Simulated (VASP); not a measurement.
# AgAu (P-6m2) in VASP: single point with r2SCAN

Aim: the single point of AgAu with r2SCAN.

All numbers are computed with VASP 6.6.1; they aren't measurements. Logs are shortened: lines on timing, memory, paths and dates and some standing lists are left out, and cuts for length are marked.

### 1 The cell of the first run

Symmetry: P-6m2, No. 187, hexagonal system. Conventional cell: a = 2.935 Å, b = 2.935 Å, c = 4.697 Å, α = 90.00°, β = 90.00°, γ = 120.00°. Ag (site symmetry -6m2) has 6 Au at 2.90 Å and 6 Ag at 2.94 Å within 3.8 Å. Within 3.8 Å of Au (site symmetry -6m2) lie 6 Ag at 2.90 Å and 6 Au at 2.94 Å.

### 2 Single point, r2SCAN

Contents of POSCAR:

```
AgAu
1.0
    2.9351665953      0.0000000000      0.0000000000
   -1.4675832977      2.5419288359      0.0000000000
    0.0000000000      0.0000000000      4.6969050500
Ag Au
1 1
Direct
    0.0000000000      0.0000000000      0.5000000000
    0.6666666700      0.3333333300      0.0000000000
```

Contents of INCAR.step1:

```
PREC = Accurate
ENCUT = 550
ISMEAR = 0
SIGMA = 0.1
LREAL = False
LASPH = True
NELM = 120
NBANDS = 18
GGA = PE
ALGO = Normal
EDIFF = 1E-5
LWAVE = True
LCHARG = False
GGA_COMPAT = False
```

Contents of INCAR.step2:

```
PREC = Accurate
ENCUT = 550
EDIFF = 1E-6
ISMEAR = 0
SIGMA = 0.1
LREAL = False
LASPH = True
NELM = 120
ALGO = Normal
ISIF = 2
LWAVE = False
LCHARG = False
METAGGA = R2SCAN
LMIXTAU = True
NBANDS = 18
ISTART = 1
GGA_COMPAT = False
```

Contents of KPOINTS:

```
regular mesh
0
Gamma
  9 9 4
```

Potentials or basis: VASP PAW PBE potentials, release 64 (Ag, Au).

Run with:

```
cat potpaw_PBE.64/Ag/POTCAR potpaw_PBE.64/Au/POTCAR > POTCAR
cp INCAR.step1 INCAR
mpirun -np 1 vasp_std > vasp.out
cp INCAR.step2 INCAR
mpirun -np 1 vasp_std > vasp.out
```

OUTCAR:

```text
PREC = Accurate
   ENCUT = 550
   EDIFF = 1E-6
   ISMEAR = 0
   LREAL = False
   LASPH = True
   NELM = 120
   ISIF = 2
   METAGGA = R2SCAN
   ISTART = 1

 ion  position               nearest neighbor table
   1  0.000  0.000  0.500-   2 2.90   2 2.90   2 2.90   2 2.90   2 2.90   2 2.90
   2  0.667  0.333  0.000-   1 2.90   1 2.90   1 2.90   1 2.90   1 2.90   1 2.90

  LATTYP: Found a hexagonal cell.
 ALAT       =     2.9351665953
 C/A-ratio  =     1.6002175337

  Lattice vectors:

 A1 = (   2.9351665953,   0.0000000000,   0.0000000000)
 A2 = (  -1.4675832977,   2.5419288359,   0.0000000000)
 A3 = (   0.0000000000,   0.0000000000,   4.6969050500)

Analysis of symmetry for initial positions (statically):
=====================================================================
 Subroutine PRICEL returns:
 Original cell was already a primitive cell.

 Routine SETGRP: Setting up the symmetry group for a
 hexagonal supercell.

 Subroutine GETGRP returns: Found 12 space group operations
 (whereof 12 operations were pure point group operations)
 out of a pool of 24 trial point group operations.

The static configuration has the point symmetry D_3h.

Analysis of symmetry for dynamics (positions and initial velocities):
=====================================================================
 Subroutine PRICEL returns:
 Original cell was already a primitive cell.

 Routine SETGRP: Setting up the symmetry group for a
 hexagonal supercell.

 Subroutine GETGRP returns: Found 12 space group operations
 (whereof 12 operations were pure point group operations)
 out of a pool of 24 trial point group operations.

The dynamic configuration has the point symmetry D_3h.

 Subroutine INISYM returns: Found 12 space group operations
 (whereof 12 operations are pure point group operations),
 and found     1 'primitive' translations

----------------------------------------------------------------------------------------

                                     Primitive cell

  volume of cell :      35.0435

  direct lattice vectors                    reciprocal lattice vectors
     2.935166595  0.000000000  0.000000000     0.340696164  0.196701022  0.000000000
    -1.467583298  2.541928836  0.000000000     0.000000000  0.393402044  0.000000000
     0.000000000  0.000000000  4.696905050     0.000000000  0.000000000  0.212906156

  length of vectors
     2.935166595  2.935166595  4.696905050     0.393402044  0.393402044  0.212906156

  position of ions in fractional coordinates (direct lattice)
     0.000000000  0.000000000  0.500000000
     0.666666670  0.333333330  0.000000000

  ion indices of the primitive-cell ions
   primitive index   ion index
                 1           1
                 2           2

----------------------------------------------------------------------------------------

 KPOINTS: regular mesh

Automatic generation of k-mesh.
 Grid dimensions read from file:
 generate k-points for:    9    9    4

 Generating k-lattice:

  Cartesian coordinates                     Fractional coordinates (reciprocal lattice)
     0.037855129  0.021855669  0.000000000     0.111111111  0.000000000  0.000000000
     0.000000000  0.043711338  0.000000000     0.000000000  0.111111111  0.000000000
     0.000000000  0.000000000  0.053226539     0.000000000  0.000000000  0.250000000

  Length of vectors
     0.043711338  0.043711338  0.053226539

  Shift w.r.t. Gamma in fractional coordinates (k-lattice)
     0.000000000  0.000000000  0.000000000

 Subroutine IBZKPT returns following result:
 ===========================================

 Found     36 irreducible k-points:

 Following reciprocal coordinates:
            Coordinates               Weight
  0.000000  0.000000  0.000000      1.000000
  0.111111 -0.000000  0.000000      6.000000
  0.222222  0.000000  0.000000      6.000000
  0.333333 -0.000000  0.000000      6.000000
  0.444444  0.000000  0.000000      6.000000
  0.111111  0.111111  0.000000      6.000000
[... 16 lines left out ...]
  0.333333  0.222222  0.250000     24.000000
  0.333333  0.333333  0.250000      4.000000
 [... further k-points ...]
   k-points           NKPTS =     36   k-points in BZ     NKDIM =     36   number of bands    NBANDS=     18
   number of dos      NEDOS =    301   number of ions     NIONS =      2
   total plane-waves  NPLWV =  20736
   dimension x,y,z NGX =    24 NGY =   24 NGZ =   36
   dimension x,y,z NGXF=    48 NGYF=   48 NGZF=   72
   ions per type =               1   1
   NGX,Y,Z   is equivalent  to a cutoff of  13.59, 13.59, 12.74 a.u.
   NGXF,Y,Z  is equivalent  to a cutoff of  27.19, 27.19, 25.48 a.u.
 SYSTEM =  unknown system
   PREC   = accura    normal or accurate (medium, high low for compatibility)
   ISTART =      1    job   : 0-new  1-cont  2-samecut
   ICHARG =      0    charge: 1-file 2-atom 10-const
   ISPIN  =      1    spin polarized calculation?
   LNONCOLLINEAR =      F non collinear calculations
   LSORBIT =      F    spin-orbit coupling
   LASPH  =      T    aspherical Exc in radial PAW
   ENCUT  =  550.0 eV  40.42 Ry    6.36 a.u.   5.61  5.61  8.98*2*pi/ulx,y,z
   NELM   =    120;   NELMIN=  2; NELMDL=  0     # of ELM steps
   EDIFF  = 0.1E-05   stopping-criterion for ELM
   LREAL  =      F    real-space projection
   EDIFFG = 0.1E-04   stopping-criterion for IOM
   NSW    =      0    number of steps for IOM
   IBRION =     -1    ionic relax: 0-MD 1-quasi-New 2-CG
   NFREE  =      0    steps in history (QN), initial steepest desc. (CG)
   ISIF   =      2    stress and relaxation
   ISYM   =      2    0-nonsym 1-usesym 2-fastsym
   POTIM  = 0.5000    time-step for ionic-motion
   TEBEG  =    0.0;   TEEND  =   0.0 temperature during run
   PSTRESS=    0.0 pullay stress
   NELECT =      22.0000    total number of electrons
   NUPDOWN=      -1.0000    fix difference up-down
   EMIN   =  10.00;   EMAX   =-10.00  energy-range for DOS
   EFERMI =   0.00;   METHOD = LEGACY
   ISMEAR =     0;   SIGMA  =   0.10  broadening in eV -4-tet -1-fermi 0-gaus
   EFERMI_NEDOS =   21; number of points for ismear=-14 and -15
   IALGO  =     38    algorithm
   IMIX   =      4    mixing-type and parameters
     AMIX     =   0.40;   BMIX     =  1.00
     AMIX_MAG =   1.60;   BMIX_MAG =  1.00
  volume/ion in A,a.u.               =      17.52       118.24
  Fermi-wavevector in a.u.,A,eV,Ry     =   1.401780  2.648979 26.735260  1.964986
  Thomas-Fermi vector in A             =   2.524607
   LORBIT       =      0    0 simple, 1 ext, 2 COOP (PROOUT), +10 PAW based schemes
   METAGGA = R2SCAN    functional components
   LHFCALC =     F    Hartree Fock is set to
   AEXX    =    0.0000 exact exchange contribution
   IVDW    =     0    specifies the selected vdW correction
   LEPSILON=     F    determine dielectric tensor
   LRPA    =     F    only Hartree local field effects (RPA)
 non-spin polarized calculation
 Gauss-broadening in eV      SIGMA  =   0.10
  energy-cutoff  :      550.00
  volume of cell :       35.04
 maximum number of plane-waves:      1038
 NGX is ok and might be reduce to    24
   NGX = 11   NGY = 11   NGZ = 17

 number of electron      22.0000006 magnetization

 Free energy of the ion-electron system (eV)
  ---------------------------------------------------
  ext. energy  EPLUGINS =         0.00000000
  ---------------------------------------------------
  free energy    TOTEN  =       -72.07085372 eV

  energy without entropy =      -72.06844134  energy(sigma->0) =      -72.06964753

 E-fermi :   8.5411     XC(G=0): -13.0968

 val. band max:        8.3574412713   @ k =   0.4444   0.0000   0.5000
 cond. band min:       8.5923013550   @ k =   0.3333   0.1111   0.5000
 fundamental gap:      0.2348600837
 Fermi energy:         8.5411188035

 k-point     1 :       0.0000    0.0000    0.0000
  band No.  band energies     occupation
      1      -0.4731      2.00000
      2       1.6920      2.00000
      3       3.5498      2.00000
      4       3.5498      2.00000
      5       3.6399      2.00000
      6       4.0479      2.00000
[... 10 lines left out ...]
     17      26.7161      0.00000
     18      26.7161      0.00000

 k-point     2 :       0.1111   -0.0000    0.0000
  band No.  band energies     occupation
      1      -0.1074      2.00000
      2       1.9023      2.00000
      3       3.3233      2.00000
      4       3.7236      2.00000
      5       3.8009      2.00000
      6       3.9895      2.00000
[... 10 lines left out ...]
     17      26.6923      0.00000
     18      27.5036      0.00000

 k-point     3 :       0.2222    0.0000    0.0000
  band No.  band energies     occupation
      1       0.8479      2.00000
      2       2.2292      2.00000
      3       3.2038      2.00000
      4       3.3461      2.00000
      5       3.7332      2.00000
      6       3.8374      2.00000
[... 10 lines left out ...]
     17      25.3024      0.00000
     18      26.4251      0.00000

 k-point     4 :       0.3333   -0.0000    0.0000
  band No.  band energies     occupation
      1       1.6968      2.00000
      2       2.1112      2.00000
      3       2.6525      2.00000
      4       3.5970      2.00000
      5       3.7171      2.00000
      6       3.9267      2.00000
[... 375 lines left out ...]
      4       3.0836      2.00000
      5       3.7257      2.00000
      6       3.8629      2.00000
[... 10 lines left out ...]
     17      20.8921      0.00000
     18      25.5052      0.00000

 k-point    23 :       0.3333    0.2222    0.2500
  band No.  band energies     occupation
      1       2.1577      2.00000
      2       2.6009      2.00000
      3       2.8059      2.00000
      4       3.0454      2.00000
      5       3.4711      2.00000
      6       4.0694      2.00000
[... 10 lines left out ...]
     17      21.1461      0.00000
     18      23.3643      0.00000

 k-point    24 :       0.3333    0.3333    0.2500
  band No.  band energies     occupation
      1       2.4915      2.00000
      2       2.5647      2.00000
      3       2.7136      2.00000
      4       3.2997      2.00000
      5       3.5195      2.00000
      6       3.7896      2.00000
[... 10 lines left out ...]
     17      22.7185      0.00000
     18      23.2147      0.00000

 [... further k-points ...]

------------------------ aborting loop because EDIFF is reached ----------------------------------------

  FORCE on cell =-STRESS in cart. coord.  units (eV):
  Direction    XX          YY          ZZ          XY          YZ          ZX
  --------------------------------------------------------------------------------------
  -------------------------------------------------------------------------------------
  Total       -0.5209415     -0.5209415      0.6116344      0.0000000     -0.0000000      0.0000000
  in kB      -23.8172514    -23.8172514     27.9636973      0.0000000     -0.0000000      0.0000000
  external PRESSURE =      -6.5569352 kB  Pullay stress =       0.0000000 kB

 VOLUME and BASIS-vectors are now :
 -----------------------------------------------------------------------------
  energy-cutoff  :      550.00
  volume of cell :       35.04
      direct lattice vectors                 reciprocal lattice vectors
     2.935166595  0.000000000  0.000000000     0.340696164  0.196701022  0.000000000
    -1.467583298  2.541928836  0.000000000     0.000000000  0.393402044  0.000000000
     0.000000000  0.000000000  4.696905050     0.000000000  0.000000000  0.212906156

 POSITION                                       TOTAL-FORCE (eV/Angst)
 -----------------------------------------------------------------------------------
      0.00000      0.00000      2.34845         0.000000      0.000000      0.000000
      1.46758      0.84731      0.00000        -0.000000      0.000000      0.000000
 -----------------------------------------------------------------------------------
    total drift:                               -0.000004      0.000003      0.000000

  FREE ENERGIE OF THE ION-ELECTRON SYSTEM (eV)
  ---------------------------------------------------
  free  energy   TOTEN  =       -72.0708537156 eV

  energy  without entropy=      -72.0684413364  energy(sigma->0) =      -72.06964753
```

Run time: 52 s. Hardware: 1 thread of Intel Xeon 8481C, shared host; peak memory 0.18 GiB.

Results:

| Property | Result |
| --- | --- |
| Free energy | -72.0709 eV |
| Pressure | -0.7 GPa |
| Band gap on the k mesh | zero (bands 11 and 12 overlap by 6.67 eV) |

Levels at points of the mesh, in eV from the Fermi level:
| k point | band 7 | band 8 | band 9 | band 10 | band 11 | band 12 | band 13 | band 14 | band 15 | band 16 |
| --- | --- | --- | --- | --- | --- | --- | --- | --- | --- | --- |
| (0.00, 0.00, 0.00) | -4.49 | -4.36 | -4.36 | -2.86 | -2.86 | -0.37 | 3.55 | 15.45 | 17.85 | 17.97 |
| (0.00, 0.00, 0.50) | -4.84 | -4.73 | -3.59 | -3.59 | -3.04 | -3.04 | 11.47 | 12.26 | 15.50 | 16.15 |

Caveat: the stress differs along the axes, from -2 to 3 GPa; the PAW data sets were made with another functional, which shifts forces and pressure a little; spin-orbit coupling is left out, which moves the levels of the heavy elements.

The gap in the log of VASP goes by the Fermi energy; the results here count the filled bands.